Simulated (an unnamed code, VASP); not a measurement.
## Cross-check of FeBO3 between VASP and the unnamed code

Aim: how closely do two programs agree when they are given the same cell, functional and k mesh?

Program: the unnamed code. Level of theory: plane waves, with VASP 6.6.1 beside it; single point at PBE, DFT+U. Results are calculated unless marked as measured.

In doubt: warnings of the run leave room for a lower electronic state, so energies may not be the lowest and differences between runs may mislead.

### Step 1. Set-up

It takes space group R-3c (No. 167, trigonal). The conventional cell has a = 4.626 Å, b = 4.626 Å, c = 14.493 Å, α = 90.00°, β = 90.00°, γ = 120.00°. Nearest to Fe lie 6 O at 2.03 Å. B has 3 O at 1.38 Å nearest. Nearest to O lie 1 B at 1.38 Å and 2 Fe at 2.03 Å. Nearest to O lie 1 B at 1.38 Å and 2 Fe at 2.03 Å. Farther neighbours and most contacts between anions are not listed.

### Step 2. VASP: single point, PBE, DFT+U

With cell and atoms fixed, the geometry can't cause a difference; cores, projectors, grids and the points listed under the comparison can.

Lines of VASP's logs that name or quote its potential files are left out.

The input, INCAR:

```
SYSTEM = FeBO3
PREC = Normal
ENCUT = 480
EDIFF = 1E-06
NELM = 150
ISMEAR = -1
SIGMA = 0.02
LREAL = Auto
ALGO = Normal
GGA = PE
NBANDS = 78
ISPIN = 2
MAGMOM = 4 -4 4 -4 0 0 0 0 0 0 0 0 0 0 0 0 0 0 0 0
LDAU = .TRUE.
LDAUTYPE = 2
LDAUL = 2 -1 -1
LDAUU = 4.5 0 0
LDAUJ = 0 0 0
LDAUPRINT = 1
LASPH = .TRUE.
LMAXMIX = 4
LORBIT = 11
LWAVE = .FALSE.
LCHARG = .FALSE.
KPAR = 4
AMIX = 0.2
BMIX = 1E-04
AMIX_MAG = 0.8
BMIX_MAG = 1E-04
```

The input, POSCAR:

```
FeBO3
1.0
    2.3130000000      1.3354111726      4.8310000000
   -2.3130000000      1.3354111726      4.8310000000
    0.0000000000     -5.3416446906      9.6620000000
Fe B O
4 4 12
Direct
    0.0000000000      0.0000000000      0.0000000000
    0.0000000000      0.0000000000      0.5000000000
    0.5000000000      0.5000000000      0.2500000000
    0.5000000000      0.5000000000      0.7500000000
    0.2500000000      0.2500000000      0.1250000000
    0.2500000000      0.2500000000      0.6250000000
    0.7500000000      0.7500000000      0.3750000000
    0.7500000000      0.7500000000      0.8750000000
    0.5481000000      0.9519000000      0.1250000000
    0.5481000000      0.9519000000      0.6250000000
    0.2500000000      0.5481000000      0.4759500000
    0.2500000000      0.5481000000      0.9759500000
    0.9519000000      0.2500000000      0.2740500000
    0.9519000000      0.2500000000      0.7740500000
    0.4519000000      0.0481000000      0.3750000000
    0.4519000000      0.0481000000      0.8750000000
    0.7500000000      0.4519000000      0.0240500000
    0.7500000000      0.4519000000      0.5240500000
    0.0481000000      0.7500000000      0.2259500000
    0.0481000000      0.7500000000      0.7259500000
```

The input, KPOINTS:

```
Automatic mesh
0
Gamma
6 6 3
0 0 0
```

The projector-augmented-wave data sets are Fe, B and O (PBE family, release 64).

Launch:

```sh
$ mpirun -np 4 vasp_std
```

Numbers of over 12 decimals in the logs are rounded to 6 here.

What it wrote:

```text
[banner, memory and clock lines left out]
running    4 mpi-ranks, on    1 nodes
 distrk:  each k-point on    1 cores,    4 groups
 distr:  one band on    1 cores,    1 groups

 POSCAR found type information on POSCAR FeB O
 POSCAR found :  3 types and      20 ions
 LDA part: xc-table for (Slater+PW92), standard interpolation
|                                                                             |
|           W    W    AA    RRRRR   N    N  II  N    N   GGGG   !!!           |
|           W    W   A  A   R    R  NN   N  II  NN   N  G    G  !!!           |
|           W    W  A    A  R    R  N N  N  II  N N  N  G       !!!           |
|           W WW W  AAAAAA  RRRRR   N  N N  II  N  N N  G  GGG   !            |
|           WW  WW  A    A  R   R   N   NN  II  N   NN  G    G                |
|           W    W  A    A  R    R  N    N  II  N    N   GGGG   !!!           |
|                                                                             |
|     Your reciprocal lattice and k-lattice belong to different lattice       |
|     classes:                                                                |
|                                                                             |
|        The reciprocal lattice is base-centered monoclinic,                  |
|        whereas your k-lattice is rhombohedral (trigonal).                   |
|                                                                             |
|     Results are often still useful ...                                      |
|                                                                             |

 POSCAR, INCAR and KPOINTS ok, starting setup
 FFT: planning ... GRIDC
 FFT: planning ... GRID_SOFT
 FFT: planning ... GRID
 WAVECAR not read
 entering main loop
       N       E                     dE             d eps       ncg     rms          rms(c)
DAV:   1     0.147001103346E+04    0.14700E+04   -0.50749E+04 10616   0.154E+03
DAV:   2     0.657170192049E+02   -0.14043E+04   -0.12609E+04 11330   0.451E+02
DAV:   3    -0.168038171790E+03   -0.23376E+03   -0.22489E+03 12510   0.211E+02
DAV:   4    -0.182061575415E+03   -0.14023E+02   -0.13897E+02 13088   0.580E+01
DAV:   5    -0.182648125367E+03   -0.58655E+00   -0.58574E+00 15336   0.109E+01    0.524E+01
DAV:   6    -0.153508189637E+03    0.29140E+02   -0.55571E+01 17522   0.606E+01    0.528E+01
DAV:   7    -0.148270495396E+03    0.52377E+01   -0.20303E+01 17528   0.564E+01    0.526E+01
DAV:   8    -0.150324509816E+03   -0.20540E+01   -0.59143E+00 13552   0.444E+01    0.300E+01
DAV:   9    -0.151091779064E+03   -0.76727E+00   -0.28981E+01 15376   0.129E+02    0.627E+01
DAV:  10    -0.148791317410E+03    0.23005E+01   -0.34083E+01 14496   0.796E+01    0.123E+01
DAV:  11    -0.148619392705E+03    0.17192E+00   -0.21566E+00 15202   0.129E+01    0.662E+00
DAV:  12    -0.148193261654E+03    0.42613E+00   -0.87480E-01 16184   0.192E+01    0.195E+00
DAV:  13    -0.148223699117E+03   -0.30437E-01   -0.42822E-01 13544   0.312E+00    0.143E+00
DAV:  14    -0.148223675194E+03    0.23923E-04   -0.18413E-02 15712   0.164E+00    0.104E+00
DAV:  15    -0.148223801167E+03   -0.12597E-03   -0.16487E-02 14728   0.119E+00    0.515E-01
DAV:  16    -0.148222628469E+03    0.11727E-02   -0.34689E-03 14256   0.103E+00    0.235E-01
DAV:  17    -0.148222512379E+03    0.11609E-03   -0.32409E-03 13568   0.278E-01    0.133E-01
DAV:  18    -0.148222748151E+03   -0.23577E-03   -0.84366E-04 17896   0.418E-01    0.142E-01
DAV:  19    -0.148222747731E+03    0.42049E-06   -0.53067E-04 13244   0.295E-01    0.829E-02
DAV:  20    -0.148222743128E+03    0.46025E-05   -0.64563E-05 12136   0.607E-02    0.422E-02
DAV:  21    -0.148222731803E+03    0.11325E-04   -0.10833E-04 18096   0.127E-01    0.474E-02
DAV:  22    -0.148222729343E+03    0.24602E-05   -0.17830E-05 14512   0.548E-02    0.540E-03
DAV:  23    -0.148222729460E+03   -0.11697E-06   -0.27809E-06  7756   0.913E-03
   1 F= -.14822273E+03 E0= -.14822273E+03  d E =-.575785E-12  mag=     0.0000
```

Parts of OUTCAR (step 2):

```text
ion  position               nearest neighbor table
   1  0.000  0.000  0.000-   9 2.03  16 2.03  12 2.03  17 2.03  14 2.03  19 2.03
   2  0.000  0.000  0.500-  10 2.03  15 2.03  11 2.03  18 2.03  13 2.03  20 2.03
   3  0.500  0.500  0.250-   9 2.03  15 2.03  13 2.03  19 2.03  17 2.03  11 2.03
   4  0.500  0.500  0.750-  10 2.03  16 2.03  14 2.03  20 2.03  18 2.03  12 2.03
   5  0.250  0.250  0.125-  12 1.38  13 1.38   9 1.38
   6  0.250  0.250  0.625-  11 1.38  14 1.38  10 1.38
   7  0.750  0.750  0.375-  18 1.38  19 1.38  15 1.38
   8  0.750  0.750  0.875-  17 1.38  20 1.38  16 1.38
   9  0.548  0.952  0.125-   5 1.38   3 2.03   1 2.03
  10  0.548  0.952  0.625-   6 1.38   4 2.03   2 2.03
  11  0.250  0.548  0.476-   6 1.38   2 2.03   3 2.03
  12  0.250  0.548  0.976-   5 1.38   1 2.03   4 2.03
  13  0.952  0.250  0.274-   5 1.38   3 2.03   2 2.03
  14  0.952  0.250  0.774-   6 1.38   4 2.03   1 2.03
  15  0.452  0.048  0.375-   7 1.38   3 2.03   2 2.03
  16  0.452  0.048  0.875-   8 1.38   4 2.03   1 2.03
  17  0.750  0.452  0.024-   8 1.38   1 2.03   3 2.03
  18  0.750  0.452  0.524-   7 1.38   2 2.03   4 2.03
  19  0.048  0.750  0.226-   7 1.38   3 2.03   1 2.03
  20  0.048  0.750  0.726-   8 1.38   4 2.03   2 2.03

  LATTYP: Found a base centered monoclinic cell.
 ALAT       =    10.0243471608
 B/A-ratio  =     0.4614764359
 C/A-ratio  =     0.7993006335
 COS(beta)  =    -0.2664335445

 Subroutine GETGRP returns: Found  4 space group operations
 (whereof  2 operations were pure point group operations)

The static configuration has the point symmetry S_2 .
 The point group associated with its full space group is C_2h.

 Found     34 irreducible k-points:

   k-points           NKPTS =     34   k-points in BZ     NKDIM =     34   number of bands    NBANDS=     78

   dimension x,y,z NGX =    30 NGY =   30 NGZ =   60
   dimension x,y,z NGXF=    60 NGYF=   60 NGZF=  120

   ENCUT  =  480.0 eV  35.28 Ry    5.94 a.u.   9.86  9.86 19.72*2*pi/ulx,y,z

   NELECT =     116.0000    total number of electrons

 k-points in reciprocal lattice and weights: Automatic mesh
   0.00000000  0.00000000  0.00000000       0.009
   0.16666667  0.00000000 -0.00000000       0.037
   0.33333333 -0.00000000 -0.00000000       0.037
   0.50000000  0.00000000  0.00000000       0.019
   0.16666667  0.16666667 -0.00000000       0.019
   0.33333333  0.16666667 -0.00000000       0.037
   0.50000000  0.16666667 -0.00000000       0.037
  -0.33333333  0.16666667  0.00000000       0.037
  -0.16666667  0.16666667  0.00000000       0.019
[...]
-0.16666667 -0.33333333  0.33333333       0.037
  -0.16666667 -0.16666667  0.33333333       0.019

atom =   1  type =  1  l = 2

 onsite density matrix

spin component  1

  0.9996  0.0346  0.0000  0.0100 -0.0000
  0.0346  1.0302 -0.0000 -0.0000  0.0100
  0.0000 -0.0000  0.9799  0.0001  0.0000
  0.0100 -0.0000  0.0001  1.0303 -0.0347
 -0.0000  0.0100  0.0000 -0.0347  0.9997

spin component  2

  0.1219  0.0876  0.0001  0.0470  0.0001
  0.0876  0.2035  0.0001  0.0002  0.0469
  0.0001  0.0001  0.0801 -0.0005 -0.0003
  0.0470  0.0002 -0.0005  0.2031 -0.0876
  0.0001  0.0469 -0.0003 -0.0876  0.1211

 occupancies and eigenvectors

  o =  0.0546  v =  0.0000  0.0000  0.0000  0.0000  0.0000 -0.1891 -0.1439  0.0227  0.5371  0.8090      0.0000  0.0000  0.0000  0.0000  0.0000  0.0000  0.0000  0.0000  0.0000  0.0000
  o =  0.0554  v =  0.0000  0.0000  0.0000  0.0000  0.0000  0.8088 -0.5377 -0.0035 -0.1443  0.1893      0.0000  0.0000  0.0000  0.0000  0.0000  0.0000  0.0000  0.0000  0.0000  0.0000
  o =  0.0801  v =  0.0000  0.0000  0.0000  0.0000  0.0000  0.0073  0.0012  0.9997 -0.0118 -0.0183      0.0000  0.0000  0.0000  0.0000  0.0000  0.0000  0.0000  0.0000  0.0000  0.0000
[...]
k-point     2 :       0.1667    0.0000   -0.0000
  band No.  band energies     occupation
    ...
     54       2.4123      1.00000
     55       2.4536      1.00000
     56       2.6426      1.00000
     57       2.7181      1.00000
     58       2.8009      1.00000
     59       5.3019      0.00000
     60       5.3392      0.00000
     61       5.4016      0.00000
     62       5.4425      0.00000
     63       5.5033      0.00000
    ...

 k-point     3 :       0.3333   -0.0000   -0.0000
  band No.  band energies     occupation
    ...
     54       2.2386      1.00000
     55       2.4165      1.00000
     56       2.5377      1.00000
     57       2.6875      1.00000
     58       2.8234      1.00000
     59       5.2225      0.00000
     60       5.3131      0.00000
     61       5.3581      0.00000
     62       5.4721      0.00000
     63       5.6003      0.00000
    ...

 k-point     4 :       0.5000    0.0000    0.0000
  band No.  band energies     occupation
    ...
     54       2.2697      1.00000
     55       2.3856      1.00000
     56       2.5413      1.00000
     57       2.6471      1.00000
     58       2.9047      1.00000
     59       5.1942      0.00000
     60       5.3102      0.00000
     61       5.3524      0.00000
     62       5.4777      0.00000
     63       5.6497      0.00000
    ...

 k-point     5 :       0.1667    0.1667   -0.0000
  band No.  band energies     occupation
    ...
     54       2.4115      1.00000
     55       2.5092      1.00000
     56       2.5248      1.00000
     57       2.6119      1.00000
     58       2.7503      1.00000
     59       5.2772      0.00000
     60       5.3670      0.00000
     61       5.4248      0.00000
     62       5.4581      0.00000
     63       5.5467      0.00000
    ...

 k-point     6 :       0.3333    0.1667   -0.0000
  band No.  band energies     occupation
    ...
     54       2.2044      1.00000
     55       2.3701      1.00000
     56       2.4591      1.00000
     57       2.5645      1.00000
     58       2.6740      1.00000
     59       5.2373      0.00000
     60       5.3235      0.00000
     61       5.3997      0.00000
     62       5.4902      0.00000
     63       5.6026      0.00000
    ...

 spin component 2
 k-point     1 :       0.0000    0.0000    0.0000
  band No.  band energies     occupation
    ...
     54       2.3725      1.00000
     55       2.7012      1.00000
     56       2.7109      1.00000
     57       2.7366      1.00000
     58       2.8403      1.00000
     59       5.3118      0.00000
     60       5.4044      0.00000
     61       5.4338      0.00000
     62       5.4570      0.00000
     63       5.4614      0.00000
    ...

  Total        6.2252727      6.3179811      3.9309983      0.0000000      0.0309287      0.0000000
  in kB       55.7006214     56.5301297     35.1726032      0.0000000      0.2767347      0.0000000
  external PRESSURE =      49.1344514 kB  Pullay stress =       0.0000000 kB

  energy-cutoff  :      480.00
  volume of cell :      179.06
      direct lattice vectors                 reciprocal lattice vectors
     2.313000000  1.335411173  4.831000000     0.216169477  0.124805506  0.068998827
    -2.313000000  1.335411173  4.831000000    -0.216169477  0.124805506  0.068998827
     0.000000000 -5.341644691  9.662000000     0.000000000 -0.124805506  0.034499414

 POSITION                                       TOTAL-FORCE (eV/Angst)
 -----------------------------------------------------------------------------------
      0.00000      0.00000      0.00000         0.096948      0.098096     -0.023825
      0.00000     -2.67082      4.83100         0.096948      0.098096     -0.023825
      0.00000     -0.00000      7.24650         0.096948     -0.098096      0.023825
      0.00000     -2.67082     12.07750         0.096948     -0.098096      0.023825
      0.00000     -0.00000      3.62325         0.087352     -0.000000     -0.000000
      0.00000     -2.67082      8.45425         0.087352     -0.000000     -0.000000
      0.00000     -0.00000     10.86975         0.079754     -0.000000     -0.000000
      0.00000     -2.67082     15.70075         0.079754     -0.000000      0.000000
     -0.93399      1.33541      8.45425         0.043311     -0.000000      0.000000
     -0.93399     -1.33541     13.28525         0.043311     -0.000000     -0.000000
     -0.68951     -1.47656      8.45425        -0.112191      0.195054     -0.003833
     -0.68951     -4.14739     13.28525        -0.112191      0.195054     -0.003833
      1.62349      0.14115      8.45425        -0.112191     -0.195054      0.003833
      1.62349     -2.52967     13.28525        -0.112191     -0.195054      0.003833
      0.93399     -1.33541      6.03875        -0.234048     -0.000000      0.000000
      0.93399     -4.00623     10.86975        -0.234048     -0.000000      0.000000
      0.68951      1.47656      6.03875         0.027058     -0.051416     -0.009034
      0.68951     -1.19426     10.86975         0.027058     -0.051416     -0.009034
     -1.62349     -0.14115      6.03875         0.027058      0.051416      0.009034
     -1.62349     -2.81198     10.86975         0.027058      0.051416      0.009034
 -----------------------------------------------------------------------------------
    total drift:                                0.000064     -0.000000      0.000000

  FREE ENERGIE OF THE ION-ELECTRON SYSTEM (eV)
  ---------------------------------------------------
  free  energy   TOTEN  =      -148.2227294597 eV

  energy  without entropy=     -148.2227294597  energy(sigma->0) =     -148.22272946

 total charge
# of ion       s       p       d       tot
------------------------------------------
    1        0.361   0.520   5.745   6.626
    2        0.361   0.520   5.745   6.626
    3        0.361   0.520   5.745   6.626
    4        0.361   0.520   5.745   6.626
    5        0.737   1.433   0.000   2.169
    6        0.737   1.433   0.000   2.169
    7        0.737   1.433   0.000   2.170
    8        0.737   1.433   0.000   2.170
    9        1.560   3.608   0.000   5.168
   10        1.560   3.608   0.000   5.168
   11        1.562   3.603   0.000   5.165
   12        1.562   3.603   0.000   5.165
   13        1.562   3.603   0.000   5.165
   14        1.562   3.603   0.000   5.165
   15        1.562   3.603   0.000   5.165
   16        1.562   3.603   0.000   5.165
   17        1.561   3.607   0.000   5.168
   18        1.561   3.607   0.000   5.168
   19        1.561   3.607   0.000   5.168
   20        1.561   3.607   0.000   5.168
--------------------------------------------------
tot         23.125  51.073  22.980  97.178

 magnetization (x)
# of ion       s       p       d       tot
------------------------------------------
    1        0.018   0.021   4.303   4.343
    2       -0.018  -0.021  -4.303  -4.343
    3        0.018   0.021   4.303   4.343
    4       -0.018  -0.021  -4.303  -4.343
    5        0.001   0.005   0.000   0.007
    6       -0.001  -0.005   0.000  -0.007
    7        0.000   0.000   0.000   0.000
    8        0.000   0.000   0.000   0.000
    9        0.012   0.143   0.000   0.154
   10       -0.012  -0.143   0.000  -0.154
   11        0.000  -0.000   0.000   0.000
   12       -0.000   0.000   0.000  -0.000
   13       -0.000   0.000   0.000  -0.000
   14        0.000  -0.000   0.000   0.000
   15        0.000   0.000   0.000   0.000
   16        0.000   0.000   0.000   0.000
   17        0.011   0.126   0.000   0.137
   18       -0.011  -0.126   0.000  -0.137
   19        0.011   0.126   0.000   0.137
   20       -0.011  -0.126   0.000  -0.137
--------------------------------------------------
tot          0.000   0.000   0.000   0.000
```

The run ends at a pressure of 4.91 GPa, with forces up to 0.23 eV/Å.

[end of part 1 of 2]

[Lines on the potential files, build, host, timing and source positions are cut from VASP's logs without a mark.]

[Logs are printed without paths, hosts, clocks, repeated set-up lines and the standing remarks that a program may print on its own settings, such as how far it seeks lower states.]

[Hosts, paths, dates, database ids (printed as entryN), source tags and the programs' standing remarks are cut or masked in the printed files.]
